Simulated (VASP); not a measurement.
# GePt under strain, part 2 of 2

Aim: follow the pressure of GePt through compression, expansion and shear. All runs use LDA. Left out of this account: 1 further run (fields: a reference on another mesh). The start is a cell from a database of measured crystal structures.

VASP 6.6.1; LDA; plane waves and PAW (Ge_d, Pt).

Still holding for the runs below: Spin-orbit coupling is off here; with elements this heavy it splits and shifts levels by tenths of an eV or more.

So far, pressure (GPa): step 2 (bands, cell as listed) -2.23; step 3 (cell volume +4.0 %) -8.68; step 4 (cell volume +8.0 %) -13.6; step 5 (bands, sheared, principal strains -2.3, -0.2, +2.6 %) -1.72.

## 6. Bands, volume times 0.96

The cell is compressed evenly, with fractional positions held.

The input, INCAR:

```
SYSTEM = GePt
PREC = Accurate
ENCUT = 410
EDIFF = 1E-06
NELM = 100
ISMEAR = -1
SIGMA = 0.05
LREAL = .FALSE.
ALGO = Normal
GGA = CA
NBANDS = 71
LASPH = .TRUE.
LORBIT = 11
LWAVE = .FALSE.
LCHARG = .FALSE.
KPAR = 8
```

The input, POSCAR:

```
GePt
1.0
    5.6417067412      0.0000000000      0.0000000000
    0.0000000000      3.6470344155      0.0000000000
    0.0000000000      0.0000000000      6.0017737041
Ge Pt
4 4
Direct
    0.1850000000      0.2500000000      0.5900000000
    0.3150000000      0.7500000000      0.0900000000
    0.6850000000      0.2500000000      0.9100000000
    0.8150000000      0.7500000000      0.4100000000
    0.9995000000      0.2500000000      0.1908000000
    0.5005000000      0.7500000000      0.6908000000
    0.4995000000      0.2500000000      0.3092000000
    0.0005000000      0.7500000000      0.8092000000
```

The input, KPOINTS:

```
Automatic mesh
0
Gamma
5 8 5
0 0 0
```

The input, KPOINTS_OPT:

```
Line mode
12
Line-mode
Reciprocal
  0.00000000   0.00000000   0.00000000 GAMMA
  0.00000000  -0.50000000   0.00000000 X

  0.00000000  -0.50000000   0.00000000 X
 -0.50000000  -0.50000000   0.00000000 S

 -0.50000000  -0.50000000   0.00000000 S
 -0.50000000   0.00000000   0.00000000 Y

 -0.50000000   0.00000000   0.00000000 Y
  0.00000000   0.00000000   0.00000000 GAMMA

  0.00000000   0.00000000   0.00000000 GAMMA
  0.00000000   0.00000000  -0.50000000 Z

  0.00000000   0.00000000  -0.50000000 Z
  0.00000000  -0.50000000  -0.50000000 U

  0.00000000  -0.50000000  -0.50000000 U
 -0.50000000  -0.50000000  -0.50000000 R

 -0.50000000  -0.50000000  -0.50000000 R
 -0.50000000   0.00000000  -0.50000000 T

 -0.50000000   0.00000000  -0.50000000 T
  0.00000000   0.00000000  -0.50000000 Z

 -0.50000000   0.00000000   0.00000000 Y
 -0.50000000   0.00000000  -0.50000000 T

  0.00000000  -0.50000000  -0.50000000 U
  0.00000000  -0.50000000   0.00000000 X

 -0.50000000  -0.50000000   0.00000000 S
 -0.50000000  -0.50000000  -0.50000000 R
```

PAW data sets: Ge_d and Pt (LDA family, release 64).

Started as:

```console
> mpirun -np 8 vasp_std
```

It took 46 s on 8 MPI ranks of Intel Xeon 6975P-C (Granite Rapids), shared host; peak memory 3.7 GiB; 5.7 min of CPU time.

Numbers from this step:

```
electronic steps        : 13
irreducible k points    : 45
symmetry operations     : 8
free energy (TOTEN)     : -54.7440 eV
energy at zero smearing : -54.7363 eV
Fermi energy            : 10.34 eV
pressure                : 6.083 GPa
```

Electronic bands along the path, in eV, zero at the Fermi level; # counts the bands kept:

| point | #21 | #22 | #23 | #24 | #25 | #26 | #27 | #28 |
| --- | --- | --- | --- | --- | --- | --- | --- | --- |
| Γ | -2.66 | -1.69 | -1.51 | -1.07 | 0.65 | 1.08 | 3.02 | 3.22 |
| 0.45 of the way | -2.52 | -1.22 | -1.21 | -0.72 | 0.54 | 1.00 | 1.24 | 2.11 |
| X | -2.73 | -2.73 | -1.79 | -1.79 | -0.15 | -0.15 | 2.16 | 2.16 |
| 0.55 of the way | -2.37 | -2.37 | -1.97 | -1.97 | 0.27 | 0.27 | 1.31 | 1.31 |
| S | -2.06 | -2.06 | -2.06 | -2.06 | 0.68 | 0.68 | 0.68 | 0.68 |
| 0.45 of the way | -1.87 | -1.87 | -1.24 | -1.24 | 0.65 | 0.65 | 1.78 | 1.78 |
| Y | -2.65 | -2.65 | 0.04 | 0.04 | 1.26 | 1.26 | 2.33 | 2.33 |
| 0.45 of the way | -2.81 | -2.06 | -0.86 | -0.47 | 1.24 | 1.89 | 2.23 | 2.75 |
| Γ | -2.66 | -1.69 | -1.51 | -1.07 | 0.65 | 1.08 | 3.02 | 3.22 |
| 0.55 of the way | -2.11 | -1.84 | -0.84 | -0.47 | 1.09 | 1.33 | 2.34 | 2.40 |
| Z | -2.00 | -2.00 | 0.00 | 0.00 | 1.02 | 1.02 | 1.96 | 1.96 |
| 0.55 of the way | -1.97 | -1.97 | -1.28 | -1.28 | 0.69 | 0.69 | 1.85 | 1.85 |
| U | -2.69 | -2.69 | -2.31 | -2.31 | 0.50 | 0.50 | 1.22 | 1.22 |
| 0.55 of the way | -2.69 | -2.69 | -2.64 | -2.64 | 1.70 | 1.70 | 1.76 | 1.76 |
| R | -2.64 | -2.64 | -2.64 | -2.64 | 2.56 | 2.56 | 2.56 | 2.56 |
| 0.45 of the way | -1.40 | -1.40 | -0.92 | -0.92 | 0.63 | 0.63 | 1.75 | 1.75 |
| T | -1.48 | -1.48 | 0.69 | 0.69 | 1.90 | 1.90 | 2.64 | 2.64 |
| 0.45 of the way | -1.61 | -1.61 | -0.02 | -0.02 | 1.66 | 1.66 | 2.06 | 2.06 |
| Z | -2.00 | -2.00 | 0.00 | 0.00 | 1.02 | 1.02 | 1.96 | 1.96 |
| jump to Y | -2.65 | -2.65 | 0.04 | 0.04 | 1.26 | 1.26 | 2.33 | 2.33 |
| 0.45 of the way | -2.35 | -2.35 | 0.36 | 0.36 | 1.71 | 1.71 | 1.99 | 1.99 |
| T | -1.48 | -1.48 | 0.69 | 0.69 | 1.90 | 1.90 | 2.64 | 2.64 |
| jump to U | -2.69 | -2.69 | -2.31 | -2.31 | 0.50 | 0.50 | 1.22 | 1.22 |
| 0.45 of the way | -2.66 | -2.66 | -2.16 | -2.16 | 0.10 | 0.10 | 1.14 | 1.14 |
| X | -2.73 | -2.73 | -1.79 | -1.79 | -0.15 | -0.15 | 2.16 | 2.16 |
| jump to S | -2.06 | -2.06 | -2.06 | -2.06 | 0.68 | 0.68 | 0.68 | 0.68 |

Of the projections kept (Ge, Pt), the largest for each band there; the rest of the weight can lie on other orbitals:

| point | #21 | #22 | #23 | #24 | #25 | #26 | #27 | #28 |
| --- | --- | --- | --- | --- | --- | --- | --- | --- |
| Γ | Pt 0.68 | Ge 0.59 | Pt 0.80 | Pt 0.86 | Pt 0.80 | Pt 0.60 | Ge 0.65 | Ge 0.72 |
| X | Pt 0.88 | Pt 0.88 | Pt 0.73 | Pt 0.73 | Pt 0.85 | Pt 0.85 | Pt 0.58 | Pt 0.58 |
| S | Pt 0.84 | Pt 0.84 | Pt 0.84 | Pt 0.84 | Pt 0.73 | Pt 0.73 | Pt 0.73 | Pt 0.73 |
| Y | Pt 0.98 | Pt 0.98 | Pt 0.55 | Pt 0.55 | Pt 0.55 | Pt 0.55 | Ge 0.55 | Ge 0.55 |
| Γ | Pt 0.68 | Ge 0.59 | Pt 0.80 | Pt 0.86 | Pt 0.80 | Pt 0.60 | Ge 0.65 | Ge 0.72 |
| Z | Pt 0.74 | Pt 0.74 | Pt 0.80 | Pt 0.80 | Pt 0.57 | Pt 0.57 | Ge 0.62 | Ge 0.62 |

Force by atom:

| atom | x (eV/Å) | y (eV/Å) | z (eV/Å) | size |
| --- | --- | --- | --- | --- |
| Ge1 | -0.045 | 0.000 | -0.082 | 0.093 |
| Ge2 | 0.045 | 0.000 | -0.082 | 0.093 |
| Ge3 | -0.045 | 0.000 | 0.082 | 0.093 |
| Ge4 | 0.045 | 0.000 | 0.082 | 0.093 |
| Pt5 | 0.130 | 0.000 | -0.081 | 0.153 |
| Pt6 | -0.130 | 0.000 | -0.081 | 0.153 |
| Pt7 | 0.130 | 0.000 | 0.081 | 0.153 |
| Pt8 | -0.130 | 0.000 | 0.081 | 0.153 |

 The pressure is 6.08 GPa.

For the pressure, step 2 gave -2.23 GPa; this run, with cell volume -4.0 %, gives 6.08 GPa.

## 7. Bands, volume times 0.92

The cell is scaled evenly once more. A prediction first. A parabola through the 4 pressures of evenly scaled cells so far, P = -2.21 -184.0 t +461 t² GPa with t = ln(V/V₁) and V₁ the volume at scale 1, gives 16.34 GPa at t = -0.0834.

INCAR is that of step 6.

Edit POSCAR of step 6 so:

```diff
@@ -2,5 +2,5 @@
 1.0
-    5.6417067412      0.0000000000      0.0000000000
-    0.0000000000      3.6470344155      0.0000000000
-    0.0000000000      0.0000000000      6.0017737041
+    5.5622354971      0.0000000000      0.0000000000
+    0.0000000000      3.5956608905      0.0000000000
+    0.0000000000      0.0000000000      5.9172304187
 Ge Pt
```

KPOINTS is that of step 6.

KPOINTS_OPT is that of step 6.

Started as:

```console
> mpirun -np 8 vasp_std
```

It took 52 s on 8 MPI ranks; peak memory 3.6 GiB; 5.7 min of CPU time.

This step gave:

```yaml
electronic_steps: 12
free_energy_toten: -54.3730 eV
energy_at_zero_smearing: -54.3655 eV
fermi_energy: 11.11 eV
pressure: 16.89 GPa
```

The electronic bands at the labelled points (eV, zero at the Fermi level; # counts the bands kept):

| point | #21 | #22 | #23 | #24 | #25 | #26 | #27 | #28 |
| --- | --- | --- | --- | --- | --- | --- | --- | --- |
| Γ | -2.86 | -1.88 | -1.61 | -1.17 | 0.66 | 1.27 | 3.06 | 3.24 |
| 0.55 of the way | -2.72 | -1.41 | -1.18 | -0.74 | 0.23 | 0.97 | 1.09 | 2.24 |
| X | -2.91 | -2.91 | -1.94 | -1.94 | -0.14 | -0.14 | 2.27 | 2.27 |
| 0.55 of the way | -2.54 | -2.54 | -2.13 | -2.13 | 0.32 | 0.32 | 1.39 | 1.39 |
| S | -2.20 | -2.20 | -2.20 | -2.20 | 0.75 | 0.75 | 0.75 | 0.75 |
| 0.55 of the way | -2.07 | -2.07 | -1.06 | -1.06 | 0.67 | 0.67 | 2.25 | 2.25 |
| Y | -2.82 | -2.82 | 0.07 | 0.07 | 1.22 | 1.22 | 2.41 | 2.41 |
| 0.45 of the way | -2.99 | -2.19 | -0.91 | -0.59 | 1.38 | 1.88 | 2.31 | 2.77 |
| Γ | -2.86 | -1.88 | -1.61 | -1.17 | 0.66 | 1.27 | 3.06 | 3.24 |
| 0.45 of the way | -2.10 | -2.06 | -1.00 | -0.88 | 1.05 | 1.40 | 2.56 | 2.63 |
| Z | -2.15 | -2.15 | -0.01 | -0.01 | 0.99 | 0.99 | 2.06 | 2.06 |
| 0.45 of the way | -2.08 | -2.08 | -1.05 | -1.05 | 0.62 | 0.62 | 2.47 | 2.47 |
| U | -2.87 | -2.87 | -2.48 | -2.48 | 0.49 | 0.49 | 1.38 | 1.38 |
| 0.45 of the way | -2.87 | -2.87 | -2.79 | -2.79 | 1.46 | 1.46 | 1.76 | 1.76 |
| R | -2.81 | -2.81 | -2.81 | -2.81 | 2.65 | 2.65 | 2.65 | 2.65 |
| 0.55 of the way | -1.26 | -1.26 | -0.33 | -0.33 | 0.52 | 0.52 | 1.50 | 1.50 |
| T | -1.57 | -1.57 | 0.67 | 0.67 | 2.00 | 2.00 | 2.66 | 2.66 |
| 0.45 of the way | -1.73 | -1.73 | -0.02 | -0.02 | 1.65 | 1.65 | 2.18 | 2.18 |
| Z | -2.15 | -2.15 | -0.01 | -0.01 | 0.99 | 0.99 | 2.06 | 2.06 |
| jump to Y | -2.82 | -2.82 | 0.07 | 0.07 | 1.22 | 1.22 | 2.41 | 2.41 |
| 0.45 of the way | -2.49 | -2.49 | 0.39 | 0.39 | 1.69 | 1.69 | 2.07 | 2.07 |
| T | -1.57 | -1.57 | 0.67 | 0.67 | 2.00 | 2.00 | 2.66 | 2.66 |
| jump to U | -2.87 | -2.87 | -2.48 | -2.48 | 0.49 | 0.49 | 1.38 | 1.38 |
| 0.45 of the way | -2.87 | -2.87 | -2.33 | -2.33 | 0.11 | 0.11 | 1.24 | 1.24 |
| X | -2.91 | -2.91 | -1.94 | -1.94 | -0.14 | -0.14 | 2.27 | 2.27 |
| jump to S | -2.20 | -2.20 | -2.20 | -2.20 | 0.75 | 0.75 | 0.75 | 0.75 |

Of the projections kept (Ge, Pt), the largest for each band there; the rest of the weight can lie on other orbitals:

| point | #21 | #22 | #23 | #24 | #25 | #26 | #27 | #28 |
| --- | --- | --- | --- | --- | --- | --- | --- | --- |
| Γ | Pt 0.68 | Ge 0.58 | Pt 0.79 | Pt 0.86 | Pt 0.79 | Pt 0.59 | Ge 0.65 | Ge 0.72 |
| X | Pt 0.87 | Pt 0.87 | Pt 0.72 | Pt 0.72 | Pt 0.85 | Pt 0.85 | Pt 0.58 | Pt 0.58 |
| S | Pt 0.83 | Pt 0.83 | Pt 0.83 | Pt 0.83 | Pt 0.73 | Pt 0.73 | Pt 0.73 | Pt 0.73 |
| Y | Pt 0.98 | Pt 0.98 | Pt 0.54 | Pt 0.54 | Pt 0.55 | Pt 0.55 | Ge 0.56 | Ge 0.56 |
| Γ | Pt 0.68 | Ge 0.58 | Pt 0.79 | Pt 0.86 | Pt 0.79 | Pt 0.59 | Ge 0.65 | Ge 0.72 |
| Z | Pt 0.73 | Pt 0.73 | Pt 0.79 | Pt 0.79 | Pt 0.58 | Pt 0.58 | Ge 0.63 | Ge 0.63 |

Force by atom:

| atom | x (eV/Å) | y (eV/Å) | z (eV/Å) | size |
| --- | --- | --- | --- | --- |
| Ge1 | -0.171 | 0.000 | -0.081 | 0.189 |
| Ge2 | 0.171 | 0.000 | -0.081 | 0.189 |
| Ge3 | -0.171 | 0.000 | 0.081 | 0.189 |
| Ge4 | 0.171 | 0.000 | 0.081 | 0.189 |
| Pt5 | 0.293 | 0.000 | -0.164 | 0.336 |
| Pt6 | -0.293 | 0.000 | -0.164 | 0.336 |
| Pt7 | 0.293 | 0.000 | 0.164 | 0.336 |
| Pt8 | -0.293 | 0.000 | 0.164 | 0.336 |

 The pressure is 16.89 GPa. The parabola predicted 16.34 GPa, -0.55 GPa off.

## 8. Bands, atoms displaced by up to 0.19 Å

The atoms are moved off their sites at random, as a crude picture of disorder.

INCAR is that of step 7.

The input, POSCAR:

```
GePt
1.0
    5.7190000000      0.0000000000      0.0000000000
    0.0000000000      3.6970000000      0.0000000000
    0.0000000000      0.0000000000      6.0840000000
Ge Pt
4 4
Direct
    0.1806300000      0.2303940000      0.5960680000
    0.3180790000      0.7707920000      0.0964370000
    0.6766950000      0.2129200000      0.9298390000
    0.8181660000      0.7336510000      0.4106380000
    1.0166220000      0.2430330000      0.2172630000
    0.4854340000      0.7336090000      0.7119410000
    0.5155150000      0.2234460000      0.3089000000
    0.0171870000      0.7774740000      0.7904480000
```

KPOINTS is that of step 7.

KPOINTS_OPT is that of step 7.

Started as:

```console
> mpirun -np 8 vasp_std
```

It took 77 s on 8 MPI ranks; peak memory 6.6 GiB; 8.6 min of CPU time.

This step gave:

```yaml
electronic_steps: 14
irreducible_k_points: 101
symmetry_operations: 1
free_energy_toten: -53.9935 eV
energy_at_zero_smearing: -53.9819 eV
fermi_energy: 9.600 eV
pressure: 2.417 GPa
```

The electronic bands at the labelled points (eV, zero at the Fermi level; # counts the bands kept):

| point | #22 | #23 | #24 | #25 | #26 | #27 | #28 | #29 |
| --- | --- | --- | --- | --- | --- | --- | --- | --- |
| Γ | -2.36 | -1.51 | -1.30 | -0.69 | 0.94 | 1.05 | 2.69 | 3.16 |
| 0.45 of the way | -2.19 | -1.22 | -0.96 | -0.50 | 0.58 | 0.89 | 1.17 | 2.09 |
| X | -2.62 | -2.52 | -1.50 | -1.24 | -0.30 | -0.21 | 1.97 | 2.04 |
| 0.45 of the way | -2.52 | -2.39 | -1.61 | -1.49 | -0.01 | 0.10 | 1.28 | 1.56 |
| S | -2.00 | -1.86 | -1.77 | -1.72 | 0.20 | 0.42 | 0.70 | 0.75 |
| 0.45 of the way | -1.81 | -1.63 | -0.99 | -0.82 | 0.54 | 0.81 | 1.42 | 1.72 |
| Y | -2.63 | -2.51 | -0.31 | 0.15 | 1.21 | 1.55 | 2.33 | 2.48 |
| 0.55 of the way | -2.57 | -1.95 | -0.71 | -0.46 | 1.29 | 1.61 | 2.33 | 2.86 |
| Γ | -2.36 | -1.51 | -1.30 | -0.69 | 0.94 | 1.05 | 2.69 | 3.16 |
| 0.55 of the way | -1.99 | -1.41 | -0.52 | -0.30 | 1.10 | 1.41 | 2.16 | 2.59 |
| Z | -1.58 | -1.45 | -0.10 | 0.12 | 0.84 | 1.26 | 2.20 | 2.23 |
| 0.45 of the way | -1.92 | -1.68 | -0.79 | -0.65 | 0.37 | 0.67 | 2.27 | 2.39 |
| U | -2.65 | -2.56 | -2.27 | -2.02 | 0.34 | 0.55 | 1.11 | 1.19 |
| 0.45 of the way | -2.72 | -2.61 | -2.41 | -2.30 | 0.94 | 1.19 | 1.60 | 1.69 |
| R | -2.70 | -2.65 | -2.54 | -2.43 | 2.02 | 2.27 | 2.54 | 2.66 |
| 0.45 of the way | -1.34 | -1.25 | -0.87 | -0.60 | 0.64 | 0.84 | 1.67 | 1.87 |
| T | -1.09 | -0.82 | 0.53 | 0.86 | 1.75 | 2.05 | 2.65 | 2.76 |
| 0.45 of the way | -1.27 | -0.96 | -0.03 | 0.21 | 1.51 | 1.78 | 2.06 | 2.19 |
| Z | -1.58 | -1.45 | -0.10 | 0.12 | 0.84 | 1.26 | 2.20 | 2.23 |
| jump to Y | -2.63 | -2.51 | -0.31 | 0.15 | 1.21 | 1.55 | 2.33 | 2.48 |
| 0.45 of the way | -2.06 | -1.88 | 0.08 | 0.43 | 1.63 | 1.86 | 2.06 | 2.19 |
| T | -1.09 | -0.82 | 0.53 | 0.86 | 1.75 | 2.05 | 2.65 | 2.76 |
| jump to U | -2.65 | -2.56 | -2.27 | -2.02 | 0.34 | 0.55 | 1.11 | 1.19 |
| 0.45 of the way | -2.56 | -2.33 | -2.03 | -1.76 | -0.13 | -0.02 | 1.10 | 1.29 |
| X | -2.62 | -2.52 | -1.50 | -1.24 | -0.30 | -0.21 | 1.97 | 2.04 |
| jump to S | -2.00 | -1.86 | -1.77 | -1.72 | 0.20 | 0.42 | 0.70 | 0.75 |

Of the projections kept (Ge, Pt), the largest for each band there; the rest of the weight can lie on other orbitals:

| point | #22 | #23 | #24 | #25 | #26 | #27 | #28 | #29 |
| --- | --- | --- | --- | --- | --- | --- | --- | --- |
| Γ | Pt 0.68 | Pt 0.78 | Ge 0.52 | Pt 0.92 | Pt 0.82 | Pt 0.61 | Ge 0.66 | Ge 0.74 |
| X | Pt 0.86 | Pt 0.84 | Pt 0.71 | Pt 0.71 | Pt 0.87 | Pt 0.86 | Pt 0.65 | Pt 0.62 |
| S | Pt 0.80 | Pt 0.82 | Pt 0.79 | Pt 0.81 | Pt 0.73 | Pt 0.74 | Pt 0.74 | Pt 0.74 |
| Y | Pt 0.98 | Pt 0.97 | Pt 0.53 | Pt 0.53 | Pt 0.55 | Pt 0.56 | Ge 0.51 | Ge 0.54 |
| Γ | Pt 0.68 | Pt 0.78 | Ge 0.52 | Pt 0.92 | Pt 0.82 | Pt 0.61 | Ge 0.66 | Ge 0.74 |
| Z | Pt 0.69 | Pt 0.69 | Pt 0.84 | Pt 0.79 | Pt 0.55 | Pt 0.57 | Ge 0.55 | Ge 0.56 |

Force by atom:

| atom | x (eV/Å) | y (eV/Å) | z (eV/Å) | size |
| --- | --- | --- | --- | --- |
| Ge1 | 1.45 | 1.91 | -1.09 | 2.64 |
| Ge2 | -0.52 | -1.30 | -0.06 | 1.40 |
| Ge3 | 0.89 | 0.65 | -0.58 | 1.25 |
| Ge4 | -0.74 | 0.19 | 0.78 | 1.09 |
| Pt5 | -0.15 | 0.11 | -1.43 | 1.44 |
| Pt6 | 1.57 | -0.68 | -0.85 | 1.91 |
| Pt7 | -0.31 | 0.74 | 1.14 | 1.40 |
| Pt8 | -2.20 | -1.63 | 2.09 | 3.44 |

 The pressure is 2.42 GPa, and the symmetry operations fall from 8 to 1.

## 9. Side by side

```
                                         cell   mesh  pressure (GPa)  gap (eV)
                               cell as listed  5×8×5           -2.23      none
                            volume times 1.04  5×8×5           -8.68      none
                            volume times 1.08  5×8×5          -13.65      none
sheared, principal strains -2.3, -0.2, +2.6 %  5×8×5           -1.72      none
                            volume times 0.96  5×8×5            6.08      none
                            volume times 0.92  5×8×5           16.89      none
              atoms displaced by up to 0.19 Å  5×8×5            2.42      none
```

## 10. Results

```
pressure, cell as listed                                    : -2.23 GPa
pressure, volume times 1.04                                 : -8.68 GPa
pressure, volume times 1.08                                 : -13.6 GPa
pressure, sheared, principal strains -2.3, -0.2, +2.6 %     : -1.72 GPa
pressure, volume times 0.96                                 : 6.08 GPa
pressure, volume times 0.92                                 : 16.9 GPa
pressure, atoms displaced by up to 0.19 Å                   : 2.42 GPa
bulk modulus at the listed volume, shape and positions held : 186 GPa
```

**Reading.** The slope of pressure against ln V at the listed volume gives a bulk modulus of 186 GPa at fixed shape and positions, an upper bound since the atoms bear forces. The atoms were not relaxed in the changed cells. Spin-orbit coupling is left out, and with elements this heavy it would split and shift bands near the Fermi level.

[Lines on the potential files, build, host, timing and source positions are cut from VASP's logs without a mark.]

[Logs are printed without paths, hosts, clocks, repeated set-up lines and the standing remarks that a program may print on its own settings, such as how far it seeks lower states.]

[Hosts, paths, dates, database ids (printed as entryN), source tags and the programs' standing remarks are cut or masked in the printed files.]

[A measured line is paired with the nearest computed mode of its activity, which favours agreement.]

[In band tables of VASP the shares of atoms and orbitals are scaled to a sum of 1 inside the atoms' spheres.]
